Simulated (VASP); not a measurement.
# Ta3Ru (Cmmm) in VASP: further runs

The runs below take Ta3Ru through single point, with PBEsol.

Everything below comes from runs of VASP 6.6.1. Logs are shortened: lines on timing, memory, paths and dates and some standing lists are left out, and cuts for length are marked.

## (1) The cell of the first run

Symmetry: Cmmm, No. 65, orthorhombic system. The conventional cell has a = 3.269 Å, b = 4.636 Å, c = 9.008 Å, α = 90.00°, β = 90.00°, γ = 90.00°. Ta (site symmetry mm2) has 4 Ru at 2.68 to 3.15 Å and 10 Ta at 2.84 to 3.32 Å within 3.5 Å. Ta (site symmetry mmm) has 14 Ta at 2.84 to 3.32 Å within 3.7 Å. Ru (site symmetry mmm) has 8 Ta at 2.68 to 3.15 Å and 6 Ru at 2.84 to 3.27 Å within 3.5 Å.

## (2) Single point, PBEsol (strain +0.000 along x and y, +0.030 along z)

INCAR

```
SYSTEM = Ta3Ru
PREC = Accurate
ENCUT = 520
EDIFF = 1E-7
ISMEAR = 0
SIGMA = 0.15
LREAL = .False.
LASPH = .True.
NELM = 100
ALGO = Fast
ISIF = 2
LWAVE = .False.
LCHARG = .False.
GGA = PS
NBANDS = 32
```

KPOINTS

```
regular mesh
0
Gamma
  18 18 6
  0 0 0
```

POSCAR

```
Ta3Ru
1.0
    1.6346222942     -2.3180469491      0.0000000000
    1.6346222942      2.3180469491      0.0000000000
    0.0000000000      0.0000000000      9.0081454770
Ta Ru
3 1
Direct
    0.5000000000      0.5000000000      0.7635524487
    0.0000000000      0.0000000000      0.5000000000
    0.5000000000      0.5000000000      0.2364475513
    0.0000000000      0.0000000000      0.0000000000
```

Potentials or basis: VASP PAW PBE potentials, release 64 (Ta_pv, Ru_pv).

Started as:

```
$ cat potpaw_PBE.64/Ta_pv/POTCAR potpaw_PBE.64/Ru_pv/POTCAR > POTCAR
$ mpirun -np 1 vasp_std > vasp.out
```

OUTCAR:

```text
SYSTEM = Ta3Ru
   PREC = Accurate
   ENCUT = 520
   EDIFF = 1E-7
   ISMEAR = 0
   LREAL = .False.
   LASPH = .True.
   NELM = 100
   ISIF = 2
   GGA = PS

 ion  position               nearest neighbor table
   1  0.500  0.500  0.764-   4 2.68   4 2.68   2 2.88   2 2.88   4 3.15   4 3.15   2 3.32   2 3.32

   2  0.000  0.000  0.500-   1 2.88   3 2.88   1 2.88   3 2.88   1 3.32   3 3.32   1 3.32   3 3.32

   3  0.500  0.500  0.236-   4 2.68   4 2.68   2 2.88   2 2.88   4 3.15   4 3.15   2 3.32   2 3.32

   4  0.000  0.000  0.000-   1 2.68   3 2.68   1 2.68   3 2.68   1 3.15   3 3.15   1 3.15   3 3.15

  LATTYP: Found a base centered orthorhombic cell.
 ALAT       =     3.2692445884
 B/A-ratio  =     1.4180933157
 C/A-ratio  =     2.7554210869

  Lattice vectors:

 A1 = (   1.6346222942,  -2.3180469491,   0.0000000000)
 A2 = (   1.6346222942,   2.3180469491,   0.0000000000)
 A3 = (   0.0000000000,   0.0000000000,   9.0081454770)

Analysis of symmetry for initial positions (statically):
=====================================================================
 Subroutine PRICEL returns:
 Original cell was already a primitive cell.

 Routine SETGRP: Setting up the symmetry group for a
 base centered orthorhombic supercell.

 Subroutine GETGRP returns: Found  8 space group operations
 (whereof  8 operations were pure point group operations)
 out of a pool of  8 trial point group operations.

The static configuration has the point symmetry D_2h.

Analysis of symmetry for dynamics (positions and initial velocities):
=====================================================================
 Subroutine PRICEL returns:
 Original cell was already a primitive cell.

 Routine SETGRP: Setting up the symmetry group for a
 base centered orthorhombic supercell.

 Subroutine GETGRP returns: Found  8 space group operations
 (whereof  8 operations were pure point group operations)
 out of a pool of  8 trial point group operations.

The dynamic configuration has the point symmetry D_2h.

 Subroutine INISYM returns: Found  8 space group operations
 (whereof  8 operations are pure point group operations),
 and found     1 'primitive' translations

----------------------------------------------------------------------------------------

                                     Primitive cell

  volume of cell :      68.2661

  direct lattice vectors                    reciprocal lattice vectors
     1.634622294 -2.318046949  0.000000000     0.305881060 -0.215698824  0.000000000
     1.634622294  2.318046949  0.000000000     0.305881060  0.215698824  0.000000000
     0.000000000  0.000000000  9.008145477     0.000000000  0.000000000  0.111010641

  length of vectors
     2.836429393  2.836429393  9.008145477     0.374284925  0.374284925  0.111010641

  position of ions in fractional coordinates (direct lattice)
     0.500000000  0.500000000  0.763552449
     0.000000000  0.000000000  0.500000000
     0.500000000  0.500000000  0.236447551
     0.000000000  0.000000000  0.000000000

  ion indices of the primitive-cell ions
   primitive index   ion index
                 1           1
                 2           2
                 3           3
                 4           4

----------------------------------------------------------------------------------------

 KPOINTS: regular mesh

Automatic generation of k-mesh.
 Grid dimensions read from file:
 generate k-points for:   18   18    6

 Generating k-lattice:

  Cartesian coordinates                     Fractional coordinates (reciprocal lattice)
     0.016993392 -0.011983268  0.000000000     0.055555556  0.000000000  0.000000000
     0.016993392  0.011983268  0.000000000     0.000000000  0.055555556  0.000000000
     0.000000000  0.000000000  0.018501773     0.000000000  0.000000000  0.166666667

  Length of vectors
     0.020793607  0.020793607  0.018501773

  Shift w.r.t. Gamma in fractional coordinates (k-lattice)
     0.000000000  0.000000000  0.000000000

 Subroutine IBZKPT returns following result:
 ===========================================

 Found    364 irreducible k-points:

 Following reciprocal coordinates:
            Coordinates               Weight
  0.000000  0.000000  0.000000      1.000000
  0.055556 -0.000000  0.000000      4.000000
  0.111111 -0.000000  0.000000      4.000000
  0.166667 -0.000000  0.000000      4.000000
  0.222222  0.000000  0.000000      4.000000
  0.277778 -0.000000  0.000000      4.000000
[... 16 lines left out ...]
 -0.277778  0.055556  0.000000      4.000000
 -0.222222  0.055556  0.000000      4.000000
 [... further k-points ...]
   k-points           NKPTS =    364   k-points in BZ     NKDIM =    364   number of bands    NBANDS=     32
   number of dos      NEDOS =    301   number of ions     NIONS =      4
   total plane-waves  NPLWV =  40320
   dimension x,y,z NGX =    24 NGY =   24 NGZ =   70
   dimension x,y,z NGXF=    48 NGYF=   48 NGZF=  140
   ions per type =               3   1
   NGX,Y,Z   is equivalent  to a cutoff of  14.07, 14.07, 12.92 a.u.
   NGXF,Y,Z  is equivalent  to a cutoff of  28.13, 28.13, 25.84 a.u.
 SYSTEM =  Ta3Ru
   PREC   = accura    normal or accurate (medium, high low for compatibility)
   ISTART =      0    job   : 0-new  1-cont  2-samecut
   ICHARG =      2    charge: 1-file 2-atom 10-const
   ISPIN  =      1    spin polarized calculation?
   LNONCOLLINEAR =      F non collinear calculations
   LSORBIT =      F    spin-orbit coupling
   LASPH  =      T    aspherical Exc in radial PAW
   ENCUT  =  520.0 eV  38.22 Ry    6.18 a.u.   5.27  5.27 16.75*2*pi/ulx,y,z
   NELM   =    100;   NELMIN=  2; NELMDL= -5     # of ELM steps
   EDIFF  = 0.1E-06   stopping-criterion for ELM
   LREAL  =      F    real-space projection
   EDIFFG = 0.1E-05   stopping-criterion for IOM
   NSW    =      0    number of steps for IOM
   IBRION =     -1    ionic relax: 0-MD 1-quasi-New 2-CG
   NFREE  =      0    steps in history (QN), initial steepest desc. (CG)
   ISIF   =      2    stress and relaxation
   ISYM   =      2    0-nonsym 1-usesym 2-fastsym
   POTIM  = 0.5000    time-step for ionic-motion
   TEBEG  =    0.0;   TEEND  =   0.0 temperature during run
   PSTRESS=    0.0 pullay stress
   NELECT =      47.0000    total number of electrons
   NUPDOWN=      -1.0000    fix difference up-down
   EMIN   =  10.00;   EMAX   =-10.00  energy-range for DOS
   EFERMI =   0.00;   METHOD = LEGACY
   ISMEAR =     0;   SIGMA  =   0.15  broadening in eV -4-tet -1-fermi 0-gaus
   EFERMI_NEDOS =   21; number of points for ismear=-14 and -15
   IALGO  =     68    algorithm
   IMIX   =      4    mixing-type and parameters
     AMIX     =   0.40;   BMIX     =  1.00
     AMIX_MAG =   1.60;   BMIX_MAG =  1.00
  volume/ion in A,a.u.               =      17.07       115.17
  Fermi-wavevector in a.u.,A,eV,Ry     =   1.445570  2.731731 28.431719  2.089672
  Thomas-Fermi vector in A             =   2.563737
   LORBIT       =      0    0 simple, 1 ext, 2 COOP (PROOUT), +10 PAW based schemes
   GGA     = PS    functional components
   LHFCALC =     F    Hartree Fock is set to
   AEXX    =    0.0000 exact exchange contribution
   IVDW    =     0    specifies the selected vdW correction
   LEPSILON=     F    determine dielectric tensor
   LRPA    =     F    only Hartree local field effects (RPA)
 non-spin polarized calculation
 RMM-DIIS sequential band-by-band and
 Gauss-broadening in eV      SIGMA  =   0.15
  energy-cutoff  :      520.00
  volume of cell :       68.27
 maximum number of plane-waves:      1872
 NGX is ok and might be reduce to    24
   NGX = 11   NGY = 11   NGZ = 33

 number of electron      47.0000007 magnetization

 Free energy of the ion-electron system (eV)
  ---------------------------------------------------
  ext. energy  EPLUGINS =         0.00000000
  ---------------------------------------------------
  free energy    TOTEN  =       -48.16192771 eV

  energy without entropy =      -48.11372730  energy(sigma->0) =      -48.13782750

 E-fermi :   6.8687     XC(G=0): -12.9901

 val. band max:        6.8664975728   @ k =   0.5000   0.4444   0.1667
 cond. band min:       6.8694323650   @ k =   0.2222   0.1667   0.0000
 fundamental gap:      0.0029347921
 Fermi energy:         6.8687001185

 k-point     1 :       0.0000    0.0000    0.0000
  band No.  band energies     occupation
      1     -35.9145      2.00000
      2     -35.7372      2.00000
      3     -35.5448      2.00000
      4     -27.4340      2.00000
      5     -27.2000      2.00000
      6     -26.7516      2.00000
[... 24 lines left out ...]
     31      10.4474      0.00000
     32      10.5296      0.00000

 k-point     2 :       0.0556   -0.0000    0.0000
  band No.  band energies     occupation
      1     -35.9132      2.00000
      2     -35.7423      2.00000
      3     -35.5507      2.00000
      4     -27.4272      2.00000
      5     -27.1988      2.00000
      6     -26.7652      2.00000
[... 24 lines left out ...]
     31      10.3284      0.00000
     32      10.4877      0.00000

 k-point     3 :       0.1111   -0.0000    0.0000
  band No.  band energies     occupation
      1     -35.9095      2.00000
      2     -35.7587      2.00000
      3     -35.5662      2.00000
      4     -27.4076      2.00000
      5     -27.1966      2.00000
      6     -26.8138      2.00000
[... 24 lines left out ...]
     31      10.2780      0.00000
     32      10.4344      0.00000

 k-point     4 :       0.1667   -0.0000    0.0000
  band No.  band energies     occupation
      1     -35.9037      2.00000
      2     -35.7879      2.00000
      3     -35.5856      2.00000
      4     -27.3784      2.00000
      5     -27.1974      2.00000
      6     -26.9177      2.00000
[... 654 lines left out ...]
     31      10.9075      0.00000
     32      11.1260      0.00000

 k-point    23 :      -0.2778    0.0556    0.0000
  band No.  band energies     occupation
      1     -35.8894      2.00000
      2     -35.8671      2.00000
      3     -35.6245      2.00000
      4     -27.3449      2.00000
      5     -27.2257      2.00000
      6     -27.1605      2.00000
[... 24 lines left out ...]
     31      10.7668      0.00000
     32      10.9252      0.00000

 k-point    24 :      -0.2222    0.0556    0.0000
  band No.  band energies     occupation
      1     -35.8968      2.00000
      2     -35.8180      2.00000
      3     -35.6118      2.00000
      4     -27.3555      2.00000
      5     -27.1909      2.00000
      6     -27.0200      2.00000
[... 24 lines left out ...]
     31      10.1525      0.00000
     32      10.5817      0.00000

 [... further k-points ...]

------------------------ aborting loop because EDIFF is reached ----------------------------------------

  FORCE on cell =-STRESS in cart. coord.  units (eV):
  Direction    XX          YY          ZZ          XY          YZ          ZX
  --------------------------------------------------------------------------------------
  -------------------------------------------------------------------------------------
  Total       -2.6131342     -1.7079366     -4.2259229     -0.0000000      0.0000000      0.0000000
  in kB      -61.3291939    -40.0845750    -99.1806887     -0.0000000      0.0000000      0.0000000
  external PRESSURE =     -66.8648192 kB  Pullay stress =       0.0000000 kB

 VOLUME and BASIS-vectors are now :
 -----------------------------------------------------------------------------
  energy-cutoff  :      520.00
  volume of cell :       68.27
      direct lattice vectors                 reciprocal lattice vectors
     1.634622294 -2.318046949  0.000000000     0.305881060 -0.215698824  0.000000000
     1.634622294  2.318046949  0.000000000     0.305881060  0.215698824  0.000000000
     0.000000000  0.000000000  9.008145477     0.000000000  0.000000000  0.111010641

 POSITION                                       TOTAL-FORCE (eV/Angst)
 -----------------------------------------------------------------------------------
      1.63462      0.00000      6.87819         0.000000      0.000000      0.111798
      0.00000      0.00000      4.50407         0.000000      0.000000      0.000000
      1.63462      0.00000      2.12995        -0.000000      0.000000     -0.111798
      0.00000      0.00000      0.00000         0.000000     -0.000000      0.000000
 -----------------------------------------------------------------------------------
    total drift:                                0.000000     -0.000000      0.000000

  FREE ENERGIE OF THE ION-ELECTRON SYSTEM (eV)
  ---------------------------------------------------
  free  energy   TOTEN  =       -48.1619277121 eV

  energy  without entropy=      -48.1137272963  energy(sigma->0) =      -48.13782750
```

Wall time 6.9 min (1 thread of Intel Xeon 6975P-C (Granite Rapids), shared host); peak memory 0.72 GiB.

Results:

```
Free energy            : -48.1619 eV
Pressure               : -6.7 GPa
Largest force          : 0.112 eV/Å
Band gap on the k mesh : zero (an odd number of electrons rules out a gap without spin polarisation)
```

Forces on the atoms (eV/Å):
```
Ta   0.000  0.000  0.112
Ta   0.000  0.000  0.000
Ta   0.000  0.000 -0.112
Ru   0.000  0.000  0.000
```

Levels at points of the mesh, in eV from the Fermi level:
| k point | band 20 | band 21 | band 22 | band 23 | band 24 | band 25 | band 26 | band 27 | band 28 | band 29 |
| --- | --- | --- | --- | --- | --- | --- | --- | --- | --- | --- |
| (0.00, 0.00, 0.00) | -1.24 | -0.97 | -0.94 | -0.34 | -0.30 | 0.18 | 0.73 | 1.77 | 2.13 | 3.00 |
| (0.50, 0.00, 0.00) | -1.80 | -1.26 | -1.05 | 0.04 | 0.04 | 1.30 | 1.44 | 2.92 | 3.33 | 3.68 |
| (0.50, 0.50, 0.00) | -2.46 | -0.15 | 0.05 | 0.71 | 1.21 | 1.22 | 1.67 | 3.05 | 3.68 | 4.95 |
| (0.00, 0.00, 0.50) | -1.32 | -0.68 | -0.54 | -0.34 | -0.02 | 0.13 | 0.71 | 0.77 | 1.37 | 3.19 |
| (0.50, 0.00, 0.50) | -1.66 | -0.56 | -0.53 | -0.16 | 0.31 | 0.32 | 0.63 | 3.26 | 3.50 | 3.67 |
| (0.50, 0.50, 0.50) | -0.97 | -0.54 | -0.48 | 0.49 | 1.22 | 2.27 | 2.84 | 2.93 | 3.59 | 4.11 |

Caveat: the cell differs from its parent crystal (strain +0.000 along x and y, +0.030 along z); the stress differs along the axes, from -10 to -4 GPa; the PAW data sets were made with another functional, which shifts forces and pressure a little; spin-orbit coupling is left out, which moves the levels of the heavy elements.

## (3) Single point, PBEsol (strain -0.015 along x and y, +0.015 along z)

INCAR

```
SYSTEM = Ta3Ru
ALGO = Fast ; EDIFF = 1E-7
ENCUT = 520 ; GGA = PS
ISIF = 2 ; ISMEAR = 0
LASPH = .TRUE. ; LCHARG = .FALSE.
LREAL = .FALSE. ; LWAVE = .FALSE.
NBANDS = 32 ; NELM = 60
PREC = Accurate ; SIGMA = 0.15
```

KPOINTS

```
k-points
0
G
  18 18 6
  0 0 0
```

POSCAR

```
Ta3Ru
1.0
    1.6101029598     -2.2832762449      0.0000000000
    1.6101029598      2.2832762449      0.0000000000
    0.0000000000      0.0000000000      8.8769588924
Ta Ru
3 1
Direct
    0.5000000000      0.5000000000      0.7635524487
    0.0000000000      0.0000000000      0.5000000000
    0.5000000000      0.5000000000      0.2364475513
    0.0000000000      0.0000000000      0.0000000000
```

Potentials or basis: VASP PAW PBE potentials, release 64 (Ta_pv, Ru_pv).

Started as:

```
$ cat potpaw_PBE.64/Ta_pv/POTCAR potpaw_PBE.64/Ru_pv/POTCAR > POTCAR
$ mpirun -np 1 vasp_std > vasp.out
```

It took 22 min on 1 thread of Intel Xeon 8259CL, shared host; peak memory 0.7 GiB.

It converged, with:

* Free energy: -48.1922 eV
* Pressure: 3.6 GPa
* Largest force: 0.004 eV/Å
* Band gap on the k mesh: zero (an odd number of electrons rules out a gap without spin polarisation)

Forces in eV/Å, atoms in the order of the input:
```
Ta   0.000  0.000 -0.004
Ta   0.000  0.000  0.000
Ta   0.000  0.000  0.004
Ru   0.000  0.000  0.000
```

Stress tensor (GPa, compression positive):
```
4.20 0.00 0.00
0.00 6.06 0.00
0.00 0.00 0.66
```

Levels at points of the mesh, in eV from the Fermi level:
| k point | band 21 | band 22 | band 23 | band 24 | band 25 | band 26 | band 27 | band 28 |
| --- | --- | --- | --- | --- | --- | --- | --- | --- |
| (0.00, 0.00, 0.00) | -1.07 | -1.01 | -0.36 | -0.33 | 0.15 | 0.76 | 1.94 | 2.23 |
| (0.50, 0.00, 0.00) | -1.32 | -1.11 | 0.05 | 0.06 | 1.46 | 1.64 | 3.13 | 3.47 |
| (0.50, 0.50, 0.00) | -0.16 | 0.03 | 0.71 | 1.32 | 1.37 | 1.73 | 3.20 | 3.87 |
| (0.00, 0.00, 0.50) | -0.64 | -0.61 | -0.36 | -0.06 | 0.10 | 0.77 | 0.83 | 1.41 |
| (0.50, 0.00, 0.50) | -0.55 | -0.52 | -0.16 | 0.38 | 0.41 | 0.73 | 3.51 | 3.67 |
| (0.50, 0.50, 0.50) | -0.55 | -0.46 | 0.51 | 1.32 | 2.35 | 3.00 | 3.08 | 3.76 |

Caveat: the cell differs from its parent crystal (strain -0.015 along x and y, +0.015 along z); the stress differs along the axes, from 1 to 6 GPa; the PAW data sets were made with another functional, which shifts forces and pressure a little; spin-orbit coupling is left out, which moves the levels of the heavy elements.

## (4) Single point, PBEsol (strain -0.015 along x and y, +0.030 along z)

INCAR

```
ALGO = Fast
EDIFF = 1E-6
ENCUT = 520
GGA = PS
ISIF = 2
ISMEAR = 0
LASPH = True
LCHARG = False
LREAL = False
LWAVE = False
NBANDS = 32
NELM = 100
PREC = Accurate
SIGMA = 0.15
```

KPOINTS

```
k-points
0
Gamma
  18 18 6
```

POSCAR: that of step 3 with these lines changed.

```diff
@@ -4,3 +4,3 @@
     1.6101029598      2.2832762449      0.0000000000
-    0.0000000000      0.0000000000      8.8769588924
+    0.0000000000      0.0000000000      9.0081454770
 Ta Ru
```

Started as:

```
$ cat potpaw_PBE.64/Ta_pv/POTCAR potpaw_PBE.64/Ru_pv/POTCAR > POTCAR
$ mpirun -np 1 vasp_std > vasp.out
```

Wall time 19 min (1 thread of Intel Xeon 8259CL, shared host); peak memory 0.71 GiB.

It converged, with:

| Quantity | Value |
| --- | --- |
| Free energy | -48.1804 eV |
| Pressure | -0.1 GPa |
| Largest force | 0.065 eV/Å |
| Band gap on the k mesh | zero (an odd number of electrons rules out a gap without spin polarisation) |

Forces in eV/Å, atoms in the order of the input:
```
Ta   0.000  0.000  0.065
Ta   0.000  0.000  0.000
Ta   0.000  0.000 -0.065
Ru   0.000  0.000  0.000
```

Stress tensor (GPa, compression positive):
```
 0.74  0.00  0.00
 0.00  3.61  0.00
 0.00  0.00 -4.63
```

Levels at points of the mesh, in eV from the Fermi level:
```csv
k point,band 22,band 23,band 24,band 25,band 26,band 27
"(0.00, 0.00, 0.00)",-0.99,-0.41,-0.30,0.09,0.65,1.73
"(0.50, 0.00, 0.00)",-1.07,0.03,0.10,1.42,1.61,3.10
"(0.50, 0.50, 0.00)",0.10,0.77,1.36,1.40,1.70,3.02
"(0.00, 0.00, 0.50)",-0.63,-0.30,-0.10,0.01,0.63,0.70
"(0.50, 0.00, 0.50)",-0.48,-0.16,0.38,0.40,0.72,3.49
"(0.50, 0.50, 0.50)",-0.45,0.43,1.36,2.23,2.94,3.01
```

Caveat: the cell differs from its parent crystal (strain -0.015 along x and y, +0.030 along z); the stress differs along the axes, from -5 to 4 GPa; the PAW data sets were made with another functional, which shifts forces and pressure a little; spin-orbit coupling is left out, which moves the levels of the heavy elements.

(Continued in part 2 of 2.)
